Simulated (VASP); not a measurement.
# Zr2Ga (I4/mcm) in VASP: single point with r2SCAN

Aim: the single point of Zr2Ga with r2SCAN.

Everything below comes from runs of VASP 6.6.1. Logs are shortened: lines on timing, memory, paths and dates and some standing lists are left out, and cuts for length are marked.

## (1) The cell of the first run

The structure is tetragonal, space group I4/mcm (No. 140). Conventional cell: a = 6.402 Å, b = 6.402 Å, c = 5.243 Å, α = 90.00°, β = 90.00°, γ = 90.00°. Within 3.6 Å of Zr (site symmetry m2m) lie 11 Zr at 2.74 to 3.44 Å and 4 Ga at 2.76 Å. Within 3.5 Å of Ga (site symmetry 422) lie 2 Ga at 2.62 Å and 8 Zr at 2.76 Å.

## (2) Single point, r2SCAN (17.91 Å³/atom)

The input, POSCAR:

```
Zr2Ga
1.0
   -3.2008645861      3.2008645861      2.6215325634
    3.2008645861     -3.2008645861      2.6215325634
    3.2008645861      3.2008645861     -2.6215325634
Zr Ga
4 2
Direct
    0.1513886272      0.6513886272      0.8027772543
    0.6513886272      0.8486113728      0.5000000000
    0.8486113728      0.3486113728      0.1972227457
    0.3486113728      0.1513886272      0.5000000000
    0.7500000000      0.7500000000      0.0000000000
    0.2500000000      0.2500000000      0.0000000000
```

The input, INCAR.step1:

```
PREC = Accurate ; ENCUT = 520
ISMEAR = 0 ; SIGMA = 0.1
LREAL = False ; LASPH = True
NELM = 100 ; NBANDS = 46
GGA = PE ; ALGO = Normal
EDIFF = 1E-4 ; LWAVE = True
LCHARG = False
```

The input, INCAR.step2:

```
PREC = Accurate ; ENCUT = 520
EDIFF = 1E-6 ; ISMEAR = 0
SIGMA = 0.1 ; LREAL = False
LASPH = True ; NELM = 100
ALGO = Normal ; ISIF = 2
LWAVE = False ; LCHARG = False
METAGGA = R2SCAN ; LMIXTAU = True
NBANDS = 46 ; ISTART = 1
```

The input, KPOINTS:

```
Automatic mesh
0
Gamma
  8 8 8
```

Potentials or basis: VASP PAW PBE potentials, release 64 (Zr_sv, Ga_d).

The run is started by

```
$ cat potpaw_PBE.64/Zr_sv/POTCAR potpaw_PBE.64/Ga_d/POTCAR > POTCAR
$ cp INCAR.step1 INCAR
$ mpirun -np 1 vasp_std > vasp.out
$ cp INCAR.step2 INCAR
$ mpirun -np 1 vasp_std > vasp.out
```

OUTCAR:

```text
PREC = Accurate
   ENCUT = 520
   EDIFF = 1E-6
   ISMEAR = 0
   LREAL = False
   LASPH = True
   NELM = 100
   ISIF = 2
   METAGGA = R2SCAN
   ISTART = 1

 ion  position               nearest neighbor table
   1  0.151  0.651  0.803-   3 2.74   6 2.76   5 2.76   6 2.76   5 2.76   3 3.17   3 3.17   4 3.26
                             2 3.26   2 3.26   4 3.26   4 3.44   2 3.44   2 3.44   4 3.44
   2  0.651  0.849  0.500-   4 2.74   6 2.76   5 2.76   5 2.76   6 2.76   4 3.17   4 3.17   3 3.26
                             1 3.26   1 3.26   3 3.26   1 3.44   3 3.44   1 3.44   3 3.44
   3  0.849  0.349  0.197-   1 2.74   5 2.76   6 2.76   5 2.76   6 2.76   1 3.17   1 3.17   2 3.26
                             4 3.26   4 3.26   2 3.26   4 3.44   2 3.44   4 3.44   2 3.44
   4  0.349  0.151  0.500-   2 2.74   5 2.76   6 2.76   6 2.76   5 2.76   2 3.17   2 3.17   3 3.26
                             1 3.26   1 3.26   3 3.26   1 3.44   3 3.44   3 3.44   1 3.44
   5  0.750  0.750  0.000-   6 2.62   6 2.62   4 2.76   2 2.76   4 2.76   2 2.76   1 2.76   3 2.76
                             3 2.76   1 2.76
   6  0.250  0.250  0.000-   5 2.62   5 2.62   2 2.76   4 2.76   2 2.76   4 2.76   3 2.76   1 2.76
                             1 2.76   3 2.76

  LATTYP: Found a body centered tetragonal cell.
 ALAT       =     6.4017291722
 C/A-ratio  =     0.8190076440

  Lattice vectors:

 A1 = (  -3.2008645861,   3.2008645861,   2.6215325634)
 A2 = (   3.2008645861,  -3.2008645861,   2.6215325634)
 A3 = (   3.2008645861,   3.2008645861,  -2.6215325634)

Analysis of symmetry for initial positions (statically):
=====================================================================
 Subroutine PRICEL returns:
 Original cell was already a primitive cell.

 Routine SETGRP: Setting up the symmetry group for a
 body centered tetragonal supercell.

 Subroutine GETGRP returns: Found 16 space group operations
 (whereof  8 operations were pure point group operations)
 out of a pool of 16 trial point group operations.

The static configuration has the point symmetry C_4h.
 The point group associated with its full space group is D_4h.

Analysis of symmetry for dynamics (positions and initial velocities):
=====================================================================
 Subroutine PRICEL returns:
 Original cell was already a primitive cell.

 Routine SETGRP: Setting up the symmetry group for a
 body centered tetragonal supercell.

 Subroutine GETGRP returns: Found 16 space group operations
 (whereof  8 operations were pure point group operations)
 out of a pool of 16 trial point group operations.

The dynamic configuration has the point symmetry C_4h.
 The point group associated with its full space group is D_4h.

 Subroutine INISYM returns: Found 16 space group operations
 (whereof  8 operations are pure point group operations),
 and found     1 'primitive' translations

----------------------------------------------------------------------------------------

                                     Primitive cell

  volume of cell :     107.4360

  direct lattice vectors                    reciprocal lattice vectors
    -3.200864586  3.200864586  2.621532563     0.000000000  0.156207795  0.190728129
     3.200864586 -3.200864586  2.621532563     0.156207795  0.000000000  0.190728129
     3.200864586  3.200864586 -2.621532563     0.156207795  0.156207795  0.000000000

  length of vectors
     5.231013399  5.231013399  5.231013399     0.246532137  0.246532137  0.220911183

  position of ions in fractional coordinates (direct lattice)
     0.151388627  0.651388627  0.802777254
     0.651388627  0.848611373  0.500000000
     0.848611373  0.348611373  0.197222746
     0.348611373  0.151388627  0.500000000
     0.750000000  0.750000000  0.000000000
     0.250000000  0.250000000  0.000000000

  ion indices of the primitive-cell ions
   primitive index   ion index
                 1           1
                 2           2
                 3           3
                 4           4
                 5           5
                 6           6

----------------------------------------------------------------------------------------

 KPOINTS: Automatic mesh

Automatic generation of k-mesh.
 Grid dimensions read from file:
 generate k-points for:    8    8    8

 Generating k-lattice:

  Cartesian coordinates                     Fractional coordinates (reciprocal lattice)
     0.000000000  0.019525974  0.023841016     0.125000000  0.000000000 -0.000000000
     0.019525974  0.000000000  0.023841016     0.000000000  0.125000000 -0.000000000
     0.019525974  0.019525974  0.000000000     0.000000000  0.000000000  0.125000000

  Length of vectors
     0.030816517  0.030816517  0.027613898

  Shift w.r.t. Gamma in fractional coordinates (k-lattice)
     0.000000000  0.000000000  0.000000000

 Subroutine IBZKPT returns following result:
 ===========================================

 Found     59 irreducible k-points:

 Following reciprocal coordinates:
            Coordinates               Weight
  0.000000  0.000000  0.000000      1.000000
  0.125000  0.000000  0.000000      8.000000
  0.250000  0.000000  0.000000      8.000000
  0.375000 -0.000000  0.000000      8.000000
  0.500000  0.000000  0.000000      4.000000
  0.125000  0.125000  0.000000      8.000000
[... 16 lines left out ...]
  0.250000  0.125000  0.125000     16.000000
  0.375000  0.125000  0.125000      8.000000
 [... further k-points ...]
   k-points           NKPTS =     59   k-points in BZ     NKDIM =     59   number of bands    NBANDS=     46
   number of dos      NEDOS =    301   number of ions     NIONS =      6
   total plane-waves  NPLWV =  64000
   dimension x,y,z NGX =    40 NGY =   40 NGZ =   40
   dimension x,y,z NGXF=    80 NGYF=   80 NGZF=   80
   ions per type =               4   2
   NGX,Y,Z   is equivalent  to a cutoff of  12.71, 12.71, 12.71 a.u.
   NGXF,Y,Z  is equivalent  to a cutoff of  25.42, 25.42, 25.42 a.u.
 SYSTEM =  unknown system
   PREC   = accura    normal or accurate (medium, high low for compatibility)
   ISTART =      1    job   : 0-new  1-cont  2-samecut
   ICHARG =      0    charge: 1-file 2-atom 10-const
   ISPIN  =      1    spin polarized calculation?
   LNONCOLLINEAR =      F non collinear calculations
   LSORBIT =      F    spin-orbit coupling
   LASPH  =      T    aspherical Exc in radial PAW
   ENCUT  =  520.0 eV  38.22 Ry    6.18 a.u.   9.73  9.73  9.73*2*pi/ulx,y,z
   NELM   =    100;   NELMIN=  2; NELMDL=  0     # of ELM steps
   EDIFF  = 0.1E-05   stopping-criterion for ELM
   LREAL  =      F    real-space projection
   EDIFFG = 0.1E-04   stopping-criterion for IOM
   NSW    =      0    number of steps for IOM
   IBRION =     -1    ionic relax: 0-MD 1-quasi-New 2-CG
   NFREE  =      0    steps in history (QN), initial steepest desc. (CG)
   ISIF   =      2    stress and relaxation
   ISYM   =      2    0-nonsym 1-usesym 2-fastsym
   POTIM  = 0.5000    time-step for ionic-motion
   TEBEG  =    0.0;   TEEND  =   0.0 temperature during run
   PSTRESS=    0.0 pullay stress
   NELECT =      74.0000    total number of electrons
   NUPDOWN=      -1.0000    fix difference up-down
   EMIN   =  10.00;   EMAX   =-10.00  energy-range for DOS
   EFERMI =   0.00;   METHOD = LEGACY
   ISMEAR =     0;   SIGMA  =   0.10  broadening in eV -4-tet -1-fermi 0-gaus
   EFERMI_NEDOS =   21; number of points for ismear=-14 and -15
   IALGO  =     38    algorithm
   IMIX   =      4    mixing-type and parameters
     AMIX     =   0.40;   BMIX     =  1.00
     AMIX_MAG =   1.60;   BMIX_MAG =  1.00
  volume/ion in A,a.u.               =      17.91       120.84
  Fermi-wavevector in a.u.,A,eV,Ry     =   1.445780  2.732127 28.439971  2.090279
  Thomas-Fermi vector in A             =   2.563923
   LORBIT       =      0    0 simple, 1 ext, 2 COOP (PROOUT), +10 PAW based schemes
   METAGGA = R2SCAN    functional components
   LHFCALC =     F    Hartree Fock is set to
   AEXX    =    0.0000 exact exchange contribution
   IVDW    =     0    specifies the selected vdW correction
   LEPSILON=     F    determine dielectric tensor
   LRPA    =     F    only Hartree local field effects (RPA)
 non-spin polarized calculation
 Gauss-broadening in eV      SIGMA  =   0.10
  energy-cutoff  :      520.00
  volume of cell :      107.44
 maximum number of plane-waves:      2909
   NGX = 19   NGY = 19   NGZ = 19

 number of electron      74.0000022 magnetization

 Free energy of the ion-electron system (eV)
  ---------------------------------------------------
  ext. energy  EPLUGINS =         0.00000000
  ---------------------------------------------------
  free energy    TOTEN  =      -116.37530252 eV

  energy without entropy =     -116.35932626  energy(sigma->0) =     -116.36731439

 E-fermi :   9.4928     XC(G=0): -13.0911

 val. band max:        9.4684273948   @ k =  -0.2500   0.3750   0.2500
 cond. band min:       9.5030704790   @ k =   0.1250   0.1250   0.1250
 fundamental gap:      0.0346430842
 Fermi energy:         9.4927510957

 k-point     1 :       0.0000    0.0000    0.0000
  band No.  band energies     occupation
      1     -40.2611      2.00000
      2     -40.1277      2.00000
      3     -39.9974      2.00000
      4     -39.9974      2.00000
      5     -18.1633      2.00000
      6     -18.1257      2.00000
[... 38 lines left out ...]
     45      13.6766      0.00000
     46      13.8630      0.00000

 k-point     2 :       0.1250    0.0000    0.0000
  band No.  band energies     occupation
      1     -40.2528      2.00000
      2     -40.1289      2.00000
      3     -40.0015      2.00000
      4     -40.0009      2.00000
      5     -18.1820      2.00000
      6     -18.1239      2.00000
[... 38 lines left out ...]
     45      13.6466      0.00000
     46      14.0465      0.00000

 k-point     3 :       0.2500    0.0000    0.0000
  band No.  band energies     occupation
      1     -40.2298      2.00000
      2     -40.1333      2.00000
      3     -40.0118      2.00000
      4     -40.0098      2.00000
      5     -18.2110      2.00000
      6     -18.1348      2.00000
[... 1018 lines left out ...]
     45      13.7173      0.00000
     46      13.9177      0.00000

 k-point    24 :       0.3750    0.1250    0.1250
  band No.  band energies     occupation
      1     -40.1664      2.00000
      2     -40.1664      2.00000
      3     -40.0265      2.00000
      4     -40.0265      2.00000
      5     -18.1796      2.00000
      6     -18.1796      2.00000
[... 38 lines left out ...]
     45      13.7401      0.00000
     46      13.7401      0.00000

 [... further k-points ...]

------------------------ aborting loop because EDIFF is reached ----------------------------------------

  FORCE on cell =-STRESS in cart. coord.  units (eV):
  Direction    XX          YY          ZZ          XY          YZ          ZX
  --------------------------------------------------------------------------------------
  -------------------------------------------------------------------------------------
  Total       12.2247013     12.2247013     12.1805747      0.0000000     -0.0000000      0.0000000
  in kB      182.3051711    182.3051711    181.6471183      0.0000000     -0.0000000      0.0000000
  external PRESSURE =     182.0858202 kB  Pullay stress =       0.0000000 kB

 VOLUME and BASIS-vectors are now :
 -----------------------------------------------------------------------------
  energy-cutoff  :      520.00
  volume of cell :      107.44
      direct lattice vectors                 reciprocal lattice vectors
    -3.200864586  3.200864586  2.621532563     0.000000000  0.156207795  0.190728129
     3.200864586 -3.200864586  2.621532563     0.156207795  0.000000000  0.190728129
     3.200864586  3.200864586 -2.621532563     0.156207795  0.156207795  0.000000000

 POSITION                                       TOTAL-FORCE (eV/Angst)
 -----------------------------------------------------------------------------------
      4.17001      0.96915      0.00000         0.008162      0.008162     -0.000000
      2.23172      0.96915      2.62153        -0.008162      0.008162     -0.000000
     -0.96915      2.23172      2.62153        -0.008162     -0.008162      0.000000
      0.96915      2.23172      0.00000         0.008162     -0.008162      0.000000
      0.00000      0.00000      3.93230        -0.000000     -0.000000     -0.000000
      0.00000      0.00000      1.31077         0.000000     -0.000000     -0.000000
 -----------------------------------------------------------------------------------
    total drift:                               -0.000000     -0.000000      0.000000

  FREE ENERGIE OF THE ION-ELECTRON SYSTEM (eV)
  ---------------------------------------------------
  free  energy   TOTEN  =      -116.3753025250 eV

  energy  without entropy=     -116.3593262574  energy(sigma->0) =     -116.36731439
```

Run time: 24 min. Hardware: 1 thread of Intel Xeon 8259CL, shared host; peak memory 0.42 GiB.

Results:

```
Free energy            : -116.3753 eV
Pressure               : 18.2 GPa
Largest force          : 0.012 eV/Å
Band gap on the k mesh : zero (bands 37 and 38 overlap by 0.80 eV)
```

Forces in eV/Å, atoms in the order of the input:
```
Zr   0.008  0.008  0.000
Zr  -0.008  0.008  0.000
Zr  -0.008 -0.008  0.000
Zr   0.008 -0.008  0.000
Ga   0.000  0.000  0.000
Ga   0.000  0.000  0.000
```

Caveat: the cell stands under pressure; the PAW data sets were made with another functional, which shifts forces and pressure a little.

The gap in the log of VASP goes by the Fermi energy; the results here count the filled bands.